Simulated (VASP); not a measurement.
# BePd (R-3m) in VASP: further runs, part 2 of 3

VASP 6.6.1.

### 4 Single point, r2SCAN

POSCAR reads:

```
BePd
1.0
    2.8514328738      0.3428409027      0.3428409027
    0.3428409027      2.8514328738      0.3428409027
    0.3428409027      0.3428409027      2.8514328738
Be Pd
1 1
Direct
    0.0000000000      0.0000000000      0.0000000000
    0.5000000000      0.5000000000      0.5000000000
```

INCAR.step1 reads:

```
ALGO     = Normal         # electronic algorithm
EDIFF    = 1E-4           # SCF threshold, eV
ENCUT    = 520            # plane-wave cutoff, eV
GGA      = PE             # functional
ISMEAR   = 0              # smearing method
LASPH    = True           # aspherical terms in the spheres
LCHARG   = False          # write CHGCAR
LREAL    = False          # projectors in reciprocal space
LWAVE    = True           # write WAVECAR
NBANDS   = 13             # bands
NELM     = 100            # most SCF steps
PREC     = Accurate       # precision mode
SIGMA    = 0.15           # smearing width, eV
```

INCAR.step2 reads:

```
ALGO     = Normal         # electronic algorithm
EDIFF    = 1E-6           # SCF threshold, eV
ENCUT    = 520            # plane-wave cutoff, eV
ISIF     = 2              # what is computed and relaxed
ISMEAR   = 0              # smearing method
ISTART   = 1            
LASPH    = True           # aspherical terms in the spheres
LCHARG   = False          # write CHGCAR
LMIXTAU  = True         
LREAL    = False          # projectors in reciprocal space
LWAVE    = False          # write WAVECAR
METAGGA  = R2SCAN         # meta-GGA
NBANDS   = 13             # bands
NELM     = 100            # most SCF steps
PREC     = Accurate       # precision mode
SIGMA    = 0.15           # smearing width, eV
```

KPOINTS reads:

```
k-points
0
Gamma
  18 18 18
```

Command:

```bash
> cat potpaw_PBE.64/Be/POTCAR potpaw_PBE.64/Pd/POTCAR > POTCAR
> cp INCAR.step1 INCAR
> mpirun -np 1 vasp_std > vasp.out
> cp INCAR.step2 INCAR
> mpirun -np 1 vasp_std > vasp.out
```

Wall time 3.3 min (1 thread of Intel Xeon 6975P-C (Granite Rapids), shared host); peak memory 0.3 GiB.

The run converged. Its results:

```yaml
Free_energy: -27.9426 eV
Pressure: 9.5 GPa
Band_gap_on_the_k_mesh: zero (bands 6 and 7 overlap by 2.22 eV)
```

Stress tensor (GPa, compression positive):
```
 9.47 -6.95 -6.95
-6.95  9.47 -6.95
-6.95 -6.95  9.47
```

Levels at points of the mesh, in eV from the Fermi level:
```csv
k point,band 2,band 3,band 4,band 5,band 6,band 7,band 8,band 9,band 10,band 11
"(0.00, 0.00, 0.00)",-5.44,-5.44,-3.29,-3.29,-2.83,5.60,5.60,7.48,16.10,16.10
"(0.50, 0.00, 0.00)",-5.73,-4.73,-3.93,-3.64,-3.12,-0.03,10.40,11.22,11.52,12.51
"(0.50, 0.50, 0.00)",-5.64,-3.49,-3.04,-3.01,-1.81,-0.04,4.04,6.47,9.20,17.07
"(0.50, 0.50, 0.50)",-6.42,-6.42,-1.90,-1.90,-0.12,3.22,8.24,8.78,8.78,9.01
```

Caveat: the cell stands under pressure; the PAW data sets were made with another functional, which shifts forces and pressure a little.

### 5 Single point, r2SCAN

POSCAR reads:

```
BePd
1.0
    2.8904895834     -0.4446907051     -0.4446907051
   -0.4446907051      2.8904895834     -0.4446907051
   -0.4446907051     -0.4446907051      2.8904895834
Be Pd
1 1
Direct
    0.0000000000      0.0000000000      0.0000000000
    0.5000000000      0.5000000000      0.5000000000
```

INCAR.step1 reads:

```
SYSTEM = BePd
ALGO     = Normal         ! electronic algorithm
EDIFF    = 1E-4           ! SCF threshold, eV
ENCUT    = 520            ! plane-wave cutoff, eV
GGA      = PE             ! functional
ISMEAR   = 0              ! smearing method
LASPH    = .True.         ! aspherical terms in the spheres
LCHARG   = .False.        ! write CHGCAR
LREAL    = .False.        ! projectors in reciprocal space
LWAVE    = .True.         ! write WAVECAR
NBANDS   = 13             ! bands
NELM     = 100            ! most SCF steps
PREC     = Accurate       ! precision mode
SIGMA    = 0.15           ! smearing width, eV
```

INCAR.step2 reads:

```
SYSTEM = BePd
ALGO     = Normal         ! electronic algorithm
EDIFF    = 1E-6           ! SCF threshold, eV
ENCUT    = 520            ! plane-wave cutoff, eV
ISIF     = 2              ! what is computed and relaxed
ISMEAR   = 0              ! smearing method
ISTART   = 1            
LASPH    = .True.         ! aspherical terms in the spheres
LCHARG   = .False.        ! write CHGCAR
LMIXTAU  = .True.       
LREAL    = .False.        ! projectors in reciprocal space
LWAVE    = .False.        ! write WAVECAR
METAGGA  = R2SCAN         ! meta-GGA
NBANDS   = 13             ! bands
NELM     = 100            ! most SCF steps
PREC     = Accurate       ! precision mode
SIGMA    = 0.15           ! smearing width, eV
```

KPOINTS reads:

```
k-points
0
Gamma
  18 18 18
  0 0 0
```

Potentials or basis: VASP PAW PBE potentials, release 64 (Be, Pd).

Command:

```bash
> cat potpaw_PBE.64/Be/POTCAR potpaw_PBE.64/Pd/POTCAR > POTCAR
> cp INCAR.step1 INCAR
> mpirun -np 1 vasp_std > vasp.out
> cp INCAR.step2 INCAR
> mpirun -np 1 vasp_std > vasp.out
```

OUTCAR:

```text
SYSTEM = BePd
   EDIFF = 1E-6
   ENCUT = 520
   ISIF = 2
   ISMEAR = 0
   ISTART = 1
   LASPH = .True.
   LREAL = .False.
   METAGGA = R2SCAN
   NELM = 100
   PREC = Accurate

 ion  position               nearest neighbor table
   1  0.000  0.000  0.000-   2 1.73   2 1.73   2 2.78   2 2.78   2 2.78   2 2.78   2 2.78   2 2.78

   2  0.500  0.500  0.500-   1 1.73   1 1.73   1 2.78   1 2.78   1 2.78   1 2.78   1 2.78   1 2.78

  LATTYP: Found a trigonal (rhomboedric) cell.
 ALAT       =     2.9581125195
 COS(alpha) =    -0.2711864407

  Lattice vectors:

 A1 = (   2.8904895834,  -0.4446907051,  -0.4446907051)
 A2 = (  -0.4446907051,   2.8904895834,  -0.4446907051)
 A3 = (  -0.4446907051,  -0.4446907051,   2.8904895834)

Analysis of symmetry for initial positions (statically):
=====================================================================
 Subroutine PRICEL returns:
 Original cell was already a primitive cell.

 Routine SETGRP: Setting up the symmetry group for a
 trigonal (rhombohedral) supercell.

 Subroutine GETGRP returns: Found 12 space group operations
 (whereof 12 operations were pure point group operations)
 out of a pool of 12 trial point group operations.

The static configuration has the point symmetry D_3d.
[... 170 lines left out ...]
  band No.  band energies     occupation
      1      -0.1229      2.00000
      2       4.3308      2.00000
      3       4.3308      2.00000
      4       4.6485      2.00000
      5       6.5689      2.00000
      6       6.5689      2.00000
      7      16.4649      0.00000
      8      16.4649      0.00000
      9      16.4992      0.00000
     10      26.7222      0.00000
     11      26.9846      0.00000
     12      26.9846      0.00000
     13      28.1191      0.00000
[... 354 lines left out ...]
  band No.  band energies     occupation
      1       0.7606      2.00000
      2       3.7862      2.00000
      3       4.3061      2.00000
      4       4.8002      2.00000
      5       6.3176      2.00000
      6       6.6198      2.00000
      7      14.4602      0.00000
      8      17.3160      0.00000
      9      18.0190      0.00000
     10      22.6227      0.00000
     11      24.0389      0.00000
     12      28.1780      0.00000
     13      29.7373      0.00000

 [... further k-points ...]
[... 5 lines left out ...]
  --------------------------------------------------------------------------------------
  -------------------------------------------------------------------------------------
  Total        7.3610997      7.3610997      7.3610997      9.3255013      9.3255013      9.3255013
  in kB      529.8391987    529.8391987    529.8391987    671.2334247    671.2334247    671.2334247
  external PRESSURE =     529.8391987 kB  Pullay stress =       0.0000000 kB

 VOLUME and BASIS-vectors are now :
 -----------------------------------------------------------------------------
  energy-cutoff  :      520.00
  volume of cell :       22.26
      direct lattice vectors                 reciprocal lattice vectors
     2.890489583 -0.444690705 -0.444690705     0.366463614  0.066629748  0.066629748
    -0.444690705  2.890489583 -0.444690705     0.066629748  0.366463614  0.066629748
    -0.444690705 -0.444690705  2.890489583     0.066629748  0.066629748  0.366463614

 POSITION                                       TOTAL-FORCE (eV/Angst)
 -----------------------------------------------------------------------------------
      0.00000      0.00000      0.00000         0.000000     -0.000000      0.000000
      1.00055      1.00055      1.00055        -0.000000      0.000000      0.000000
 -----------------------------------------------------------------------------------
    total drift:                                0.000000     -0.000000     -0.000000

  FREE ENERGIE OF THE ION-ELECTRON SYSTEM (eV)
  ---------------------------------------------------
  free  energy   TOTEN  =       -24.6441029072 eV

  energy  without entropy=      -24.6381244264  energy(sigma->0) =      -24.64111367
```

It took 3.1 min on 1 thread of Intel Xeon 6975P-C (Granite Rapids), shared host; peak memory 0.29 GiB.

Results:

* Free energy: -24.6441 eV
* Pressure: 53.0 GPa
* Band gap on the k mesh: zero (bands 6 and 7 overlap by 3.47 eV)

Stress tensor (GPa, compression positive):
```
52.98 67.12 67.12
67.12 52.98 67.12
67.12 67.12 52.98
```

Caveat: the cell stands under pressure; the PAW data sets were made with another functional, which shifts forces and pressure a little.

(Continued in part 3 of 3.)
